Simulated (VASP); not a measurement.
# Ir2Pb2O7: structure and properties in VASP, part 5 of 7

What structure does Ir2Pb2O7 take at this level, and what are its properties? Left out of this account: 1 further run (core levels: core levels are not valid at this level). The start is a computed cell from the Materials Project.

VASP 6.6.1; r2SCAN; plane waves and PAW (Ir, Pb_d, O).

So far, gap on the k-mesh (eV): step 2 (relaxing cell and atoms (r2SCAN)) 0.208; step 5 (density of states (r2SCAN)) 0.207; step 6 (volume scan with r2SCAN) 0.334; step 7 (volume scan with r2SCAN (run 2)) 0.289.

## (9) Volume scan with r2SCAN (run 4)

Contents of INCAR:

```
SYSTEM = Ir2Pb2O7
PREC = Accurate
ENCUT = 520
EDIFF = 1E-06
NELM = 100
ISMEAR = 0
SIGMA = 0.05
LREAL = Auto
ALGO = Normal
METAGGA = R2SCAN
LASPH = .TRUE.
NBANDS = 110
LORBIT = 11
LWAVE = .FALSE.
LCHARG = .FALSE.
KPAR = 8
ISIF = 2
```

Contents of POSCAR:

```
Ir2Pb2O7
1.0
    0.0000000000      5.1500559907      5.1500559907
    5.1500559907      0.0000000000      5.1500559907
    5.1500559907      5.1500559907      0.0000000000
Ir Pb O
4 4 14
Direct
    0.6250000000      0.1250000000      0.1250000000
    0.1250000000      0.6250000000      0.1250000000
    0.1250000000      0.1250000000      0.6250000000
    0.1250000000      0.1250000000      0.1250000000
    0.1250000000      0.6250000000      0.6250000000
    0.6250000000      0.1250000000      0.6250000000
    0.6250000000      0.6250000000      0.1250000000
    0.6250000000      0.6250000000      0.6250000000
    0.2053668139      0.2053668139      0.7946331861
    0.7946331861      0.7946331861      0.2053668139
    0.2053668139      0.7946331861      0.2053668139
    0.7946331861      0.2053668139      0.7946331861
    0.7946331861      0.2053668139      0.2053668139
    0.2053668139      0.7946331861      0.7946331861
    0.0446331861      0.0446331861      0.4553668139
    0.4553668139      0.4553668139      0.0446331861
    0.0446331861      0.4553668139      0.0446331861
    0.4553668139      0.0446331861      0.4553668139
    0.4553668139      0.0446331861      0.0446331861
    0.0446331861      0.4553668139      0.4553668139
    0.7500000000      0.7500000000      0.7500000000
    0.5000000000      0.5000000000      0.5000000000
```

Contents of KPOINTS:

```
Automatic mesh
0
Gamma
4 4 4
0 0 0
```

PAW data sets: Ir, Pb_d and O (PBE family, release 64).

Command:

```bash
mpirun -np 8 vasp_std
```

The log of the run:

```text
[... set-up lines as in an earlier step ...]
 entering main loop
       N       E                     dE             d eps       ncg     rms          rms(c)
DAV:   1     0.235599717590E+04    0.23560E+04   -0.82123E+04  1760   0.190E+03
DAV:   2    -0.579337824076E+02   -0.24139E+04   -0.22977E+04  1792   0.581E+02
DAV:   3    -0.565951213945E+03   -0.50802E+03   -0.46533E+03  1986   0.276E+02
DAV:   4    -0.623826567512E+03   -0.57875E+02   -0.55551E+02  2440   0.952E+01
[...]
DAV:  16    -0.542244216829E+03    0.30612E-05   -0.69065E-06  2030   0.160E-02    0.866E-03
DAV:  17    -0.542244215611E+03    0.12184E-05   -0.32974E-06  1424   0.862E-03    0.177E-03
DAV:  18    -0.542244215283E+03    0.32747E-06   -0.76390E-07  1006   0.454E-03
   1 F= -.54224422E+03 E0= -.54224420E+03  d E =-.275329E-04
```

It took 2.8 min on 8 MPI ranks of Intel Xeon Platinum 8488C (Sapphire Rapids), shared host; peak memory 4.2 GiB.

OUTCAR, selected parts (step 9):

```text
  Total        0.0001590      0.0001590      0.0001590      0.0000000      0.0000000      0.0000000
  in kB        0.0009327      0.0009327      0.0009327      0.0000000      0.0000000      0.0000000
  external PRESSURE =       0.0009327 kB  Pullay stress =       0.0000000 kB

 POSITION                                       TOTAL-FORCE (eV/Angst)
 -----------------------------------------------------------------------------------
      1.28751      3.86254      3.86254         0.000000      0.000000      0.000000
      3.86254      1.28751      3.86254         0.000000      0.000000      0.000000
      3.86254      3.86254      1.28751         0.000000      0.000000      0.000000
      1.28751      1.28751      1.28751         0.000000      0.000000      0.000000
      6.43757      3.86254      3.86254         0.000000      0.000000      0.000000
      3.86254      6.43757      3.86254         0.000000      0.000000      0.000000
      3.86254      3.86254      6.43757         0.000000      0.000000      0.000000
      6.43757      6.43757      6.43757         0.000000      0.000000      0.000000
      5.15006      5.15006      2.11530         0.000000      0.000000     -0.006669
      5.15006      5.15006      8.18481         0.000000      0.000000      0.006669
      5.15006      2.11530      5.15006         0.000000     -0.006669      0.000000
      5.15006      8.18481      5.15006         0.000000      0.006669      0.000000
      2.11530      5.15006      5.15006        -0.006669      0.000000      0.000000
      8.18481      5.15006      5.15006         0.006669      0.000000      0.000000
[...]
-----------------------------------------------------------------------------------
    total drift:                                0.000000      0.000000      0.000000

  FREE ENERGIE OF THE ION-ELECTRON SYSTEM (eV)
  ---------------------------------------------------
  free  energy   TOTEN  =      -542.2442152833 eV

  energy  without entropy=     -542.2441877504  energy(sigma->0) =     -542.24420152

[... 2 parts as in an earlier step ...]

[... 1 further part left out ...]
[key lines of the parts left out:]
E-fermi :   6.2920
```

The pressure falls from 4.45 to 0.00 GPa.

The run ends at a pressure of 0.00 GPa, with forces up to 0.0067 eV/Å.

## (10) Volume scan with r2SCAN (run 5)

INCAR is that of step 9.

Edit POSCAR of step 9 so:

```diff
@@ -2,5 +2,5 @@
 1.0
-    0.0000000000      5.1500559907      5.1500559907
-    5.1500559907      0.0000000000      5.1500559907
-    5.1500559907      5.1500559907      0.0000000000
+    0.0000000000      5.1841633157      5.1841633157
+    5.1841633157      0.0000000000      5.1841633157
+    5.1841633157      5.1841633157      0.0000000000
 Ir Pb O
```

KPOINTS is that of step 9.

Command:

```bash
mpirun -np 8 vasp_std
```

The log of the run:

```text
[... set-up lines as in an earlier step ...]
 entering main loop
       N       E                     dE             d eps       ncg     rms          rms(c)
DAV:   1     0.232132500971E+04    0.23213E+04   -0.82371E+04  1760   0.189E+03
DAV:   2    -0.652325360532E+02   -0.23866E+04   -0.22755E+04  1792   0.572E+02
DAV:   3    -0.570770260670E+03   -0.50554E+03   -0.46363E+03  2038   0.273E+02
DAV:   4    -0.624744308981E+03   -0.53974E+02   -0.52192E+02  2432   0.933E+01
[...]
DAV:  16    -0.542179415821E+03    0.38443E-05   -0.10612E-05  2256   0.188E-02    0.827E-03
DAV:  17    -0.542179414428E+03    0.13928E-05   -0.25802E-06  1290   0.866E-03    0.208E-03
DAV:  18    -0.542179413965E+03    0.46311E-06   -0.97976E-07  1024   0.575E-03
   1 F= -.54217941E+03 E0= -.54217936E+03  d E =-.108781E-03
```

Elapsed: 3 min, on 8 MPI ranks; peak memory 4.5 GiB.

From OUTCAR (step 10):

```text
  Total       -6.7512845     -6.7512845     -6.7512845     -0.0000000      0.0000000      0.0000000
  in kB      -38.8178049    -38.8178049    -38.8178049     -0.0000000      0.0000000      0.0000000
  external PRESSURE =     -38.8178049 kB  Pullay stress =       0.0000000 kB

 POSITION                                       TOTAL-FORCE (eV/Angst)
 -----------------------------------------------------------------------------------
      1.29604      3.88812      3.88812         0.000000      0.000000      0.000000
      3.88812      1.29604      3.88812         0.000000      0.000000      0.000000
      3.88812      3.88812      1.29604         0.000000      0.000000      0.000000
      1.29604      1.29604      1.29604         0.000000      0.000000      0.000000
      6.48020      3.88812      3.88812         0.000000      0.000000      0.000000
      3.88812      6.48020      3.88812         0.000000      0.000000      0.000000
      3.88812      3.88812      6.48020         0.000000      0.000000      0.000000
      6.48020      6.48020      6.48020         0.000000      0.000000      0.000000
      5.18416      5.18416      2.12931         0.000000      0.000000     -0.147537
      5.18416      5.18416      8.23902         0.000000      0.000000      0.147537
      5.18416      2.12931      5.18416         0.000000     -0.147537      0.000000
      5.18416      8.23902      5.18416         0.000000      0.147537      0.000000
      2.12931      5.18416      5.18416        -0.147537      0.000000      0.000000
      8.23902      5.18416      5.18416         0.147537      0.000000      0.000000
[...]
-----------------------------------------------------------------------------------
    total drift:                                0.000000      0.000000      0.000000

  FREE ENERGIE OF THE ION-ELECTRON SYSTEM (eV)
  ---------------------------------------------------
  free  energy   TOTEN  =      -542.1794139646 eV

  energy  without entropy=     -542.1793051832  energy(sigma->0) =     -542.17935957

[... 1 part as in an earlier step ...]

[... 2 further parts left out ...]
[key lines of the parts left out:]
E-fermi :   5.9773
```

The pressure falls from 0.00 to -3.88 GPa.

The run ends at a pressure of -3.88 GPa, with forces up to 0.15 eV/Å.

## (11) Volume scan with r2SCAN (run 6)

INCAR is that of step 10.

Edit POSCAR of step 10 so:

```diff
@@ -2,5 +2,5 @@
 1.0
-    0.0000000000      5.1841633157      5.1841633157
-    5.1841633157      0.0000000000      5.1841633157
-    5.1841633157      5.1841633157      0.0000000000
+    0.0000000000      5.2178276572      5.2178276572
+    5.2178276572      0.0000000000      5.2178276572
+    5.2178276572      5.2178276572      0.0000000000
 Ir Pb O
```

KPOINTS is that of step 10.

Command:

```bash
mpirun -np 8 vasp_std
```

The log of the run:

```text
[... set-up lines as in an earlier step ...]
 entering main loop
       N       E                     dE             d eps       ncg     rms          rms(c)
DAV:   1     0.234412512440E+04    0.23441E+04   -0.81923E+04  1760   0.189E+03
DAV:   2    -0.582192867903E+02   -0.24023E+04   -0.22877E+04  1816   0.572E+02
DAV:   3    -0.566130845353E+03   -0.50791E+03   -0.46510E+03  1978   0.273E+02
DAV:   4    -0.624637875486E+03   -0.58507E+02   -0.56022E+02  2416   0.944E+01
[...]
DAV:  16    -0.541991041037E+03    0.35455E-05   -0.11066E-05  2256   0.173E-02    0.132E-02
DAV:  17    -0.541991039350E+03    0.16871E-05   -0.35233E-06  1528   0.939E-03    0.223E-03
DAV:  18    -0.541991038899E+03    0.45101E-06   -0.65352E-07  1024   0.492E-03
   1 F= -.54199104E+03 E0= -.54199089E+03  d E =-.306673E-03
```

Wall time 3 min (8 MPI ranks); peak memory 4.4 GiB; 23 min of CPU time.

From OUTCAR (step 11):

```text
  Total      -13.3701944    -13.3701944    -13.3701944     -0.0000000     -0.0000000      0.0000000
  in kB      -75.3961411    -75.3961411    -75.3961411     -0.0000000     -0.0000000      0.0000000
  external PRESSURE =     -75.3961411 kB  Pullay stress =       0.0000000 kB

 POSITION                                       TOTAL-FORCE (eV/Angst)
 -----------------------------------------------------------------------------------
      1.30446      3.91337      3.91337         0.000000      0.000000      0.000000
      3.91337      1.30446      3.91337         0.000000      0.000000      0.000000
      3.91337      3.91337      1.30446         0.000000      0.000000      0.000000
      1.30446      1.30446      1.30446         0.000000      0.000000      0.000000
      6.52228      3.91337      3.91337         0.000000      0.000000      0.000000
      3.91337      6.52228      3.91337         0.000000      0.000000      0.000000
      3.91337      3.91337      6.52228         0.000000      0.000000      0.000000
      6.52228      6.52228      6.52228         0.000000      0.000000      0.000000
      5.21783      5.21783      2.14314         0.000000      0.000000     -0.279999
      5.21783      5.21783      8.29252         0.000000      0.000000      0.279999
      5.21783      2.14314      5.21783         0.000000     -0.279999      0.000000
      5.21783      8.29252      5.21783         0.000000      0.279999      0.000000
      2.14314      5.21783      5.21783        -0.279999      0.000000      0.000000
      8.29252      5.21783      5.21783         0.279999      0.000000      0.000000
[...]
-----------------------------------------------------------------------------------
    total drift:                                0.000000      0.000000      0.000000

  FREE ENERGIE OF THE ION-ELECTRON SYSTEM (eV)
  ---------------------------------------------------
  free  energy   TOTEN  =      -541.9910388993 eV

  energy  without entropy=     -541.9907322259  energy(sigma->0) =     -541.99088556

[... 1 part as in an earlier step ...]

[... 2 further parts left out ...]
[key lines of the parts left out:]
E-fermi :   5.6760
```

The pressure falls from -3.88 to -7.54 GPa.

The run ends at a pressure of -7.54 GPa, with forces up to 0.28 eV/Å.

## (12) Volume scan with r2SCAN (run 7)

A prediction first. A parabola through the 6 pressures of evenly scaled cells so far, P = 0.01 -211.7 t +521 t² GPa with t = ln(V/V₁) and V₁ the volume at scale 1, gives -10.56 GPa at t = +0.0583.

INCAR is that of step 11.

Edit POSCAR of step 11 so:

```diff
@@ -2,5 +2,5 @@
 1.0
-    0.0000000000      5.2178276572      5.2178276572
-    5.2178276572      0.0000000000      5.2178276572
-    5.2178276572      5.2178276572      0.0000000000
+    0.0000000000      5.2510631243      5.2510631243
+    5.2510631243      0.0000000000      5.2510631243
+    5.2510631243      5.2510631243      0.0000000000
 Ir Pb O
```

KPOINTS is that of step 11.

Command:

```bash
mpirun -np 8 vasp_std
```

The log of the run:

```text
[... set-up lines as in an earlier step ...]
 entering main loop
       N       E                     dE             d eps       ncg     rms          rms(c)
DAV:   1     0.229025329659E+04    0.22903E+04   -0.81745E+04  1768   0.187E+03
DAV:   2    -0.630355508998E+02   -0.23533E+04   -0.22412E+04  1784   0.563E+02
DAV:   3    -0.564635242983E+03   -0.50160E+03   -0.45155E+03  2028   0.270E+02
DAV:   4    -0.625125428370E+03   -0.60490E+02   -0.58382E+02  2408   0.944E+01
[...]
DAV:  16    -0.541688784124E+03    0.31884E-05   -0.14826E-05  2306   0.181E-02    0.128E-02
DAV:  17    -0.541688782627E+03    0.14971E-05   -0.24754E-06  1316   0.900E-03    0.277E-03
DAV:  18    -0.541688782053E+03    0.57382E-06   -0.93252E-07  1012   0.623E-03
   1 F= -.54168878E+03 E0= -.54168846E+03  d E =-.649290E-03
```

Run time: 3.2 min. Hardware: 8 MPI ranks; peak memory 4.5 GiB; 25 min of CPU time.

OUTCAR, selected parts (step 12):

```text
  Total      -19.2974796    -19.2974796    -19.2974796      0.0000000     -0.0000000      0.0000000
  in kB     -106.7675948   -106.7675948   -106.7675948      0.0000000     -0.0000000      0.0000000
  external PRESSURE =    -106.7675948 kB  Pullay stress =       0.0000000 kB

 POSITION                                       TOTAL-FORCE (eV/Angst)
 -----------------------------------------------------------------------------------
      1.31277      3.93830      3.93830        -0.000000     -0.000000     -0.000000
      3.93830      1.31277      3.93830        -0.000000     -0.000000     -0.000000
      3.93830      3.93830      1.31277        -0.000000     -0.000000     -0.000000
      1.31277      1.31277      1.31277        -0.000000     -0.000000     -0.000000
      6.56383      3.93830      3.93830        -0.000000     -0.000000     -0.000000
      3.93830      6.56383      3.93830        -0.000000     -0.000000     -0.000000
      3.93830      3.93830      6.56383        -0.000000     -0.000000     -0.000000
      6.56383      6.56383      6.56383        -0.000000     -0.000000     -0.000000
      5.25106      5.25106      2.15679        -0.000000     -0.000000     -0.401030
      5.25106      5.25106      8.34534        -0.000000     -0.000000      0.401030
      5.25106      2.15679      5.25106        -0.000000     -0.401030     -0.000000
      5.25106      8.34534      5.25106        -0.000000      0.401030     -0.000000
      2.15679      5.25106      5.25106        -0.401030     -0.000000     -0.000000
      8.34534      5.25106      5.25106         0.401030     -0.000000     -0.000000
[...]
-----------------------------------------------------------------------------------
    total drift:                                0.000000      0.000000      0.000000

  FREE ENERGIE OF THE ION-ELECTRON SYSTEM (eV)
  ---------------------------------------------------
  free  energy   TOTEN  =      -541.6887820533 eV

  energy  without entropy=     -541.6881327638  energy(sigma->0) =     -541.68845741

[... 1 part as in an earlier step ...]

[... 2 further parts left out ...]
[key lines of the parts left out:]
E-fermi :   5.3876
```

The pressure falls from -7.54 to -10.68 GPa. The parabola predicted -10.56 GPa, +0.12 GPa off.

## (13) Comparing the runs

Times are for 8 MPI ranks of Intel Xeon Platinum 8488C (Sapphire Rapids), shared host. Results by setting:

```csv
no.,volume scale,energy above the lowest point (meV/atom),pressure (GPa),time,memory (GiB)
1,0.94,34.31,15.12,3.6 min,4.2
2,0.96,14.9,9.529,3.1 min,4.2
3,0.98,3.77,4.446,2.7 min,4.2
4,1,0,9.33e-5,2.8 min,4.2
5,1.02,2.95,-3.882,3 min,4.5
6,1.04,11.51,-7.540,3 min,4.4
7,1.06,25.26,-10.68,3.2 min,4.5
```

## (14) Fit for r2SCAN

This step: Birch-Murnaghan fit, r2SCAN; plane waves and PAW (VASP 6.6.1).

No new run; the numbers come from the runs before.

Numbers from this step:

| Quantity | Value |
| --- | --- |
| pressure derivative of the bulk modulus | 5.111 |
| r.m.s. error of the fit | 3.28e-5 eV/atom |
| minimum inside the sampled range | yes |
| bulk modulus | 209.8 GPa |
| equilibrium volume of the fit | 12.43 Å³/atom |

Energy above the fitted minimum against volume:

```
volume (Å³/atom)  energy above the fitted minimum (eV/atom)
          11.673                                     0.0343
          11.921                                     0.0148
          12.169                                    0.00372
          12.418                                    -5.5e-5
          12.666                                    0.00289
          12.915                                     0.0115
          13.163                                     0.0252
```

The fitted volume lies +0.09 % from the relaxed one. The atoms bear forces along the scan, since they were held; freeing them would lower the modulus.

[end of part 5 of 7]

[Lines on the potential files, build, host, timing and source positions are cut from VASP's logs without a mark.]

[Logs are printed without paths, hosts, clocks, repeated set-up lines and the standing remarks that a program may print on its own settings, such as how far it seeks lower states.]

[Hosts, paths, dates, database ids (printed as entryN), source tags and the programs' standing remarks are cut or masked in the printed files.]

[A measured line is paired with the nearest computed mode of its activity, which favours agreement.]

[In band tables of VASP the shares of atoms and orbitals are scaled to a sum of 1 inside the atoms' spheres.]
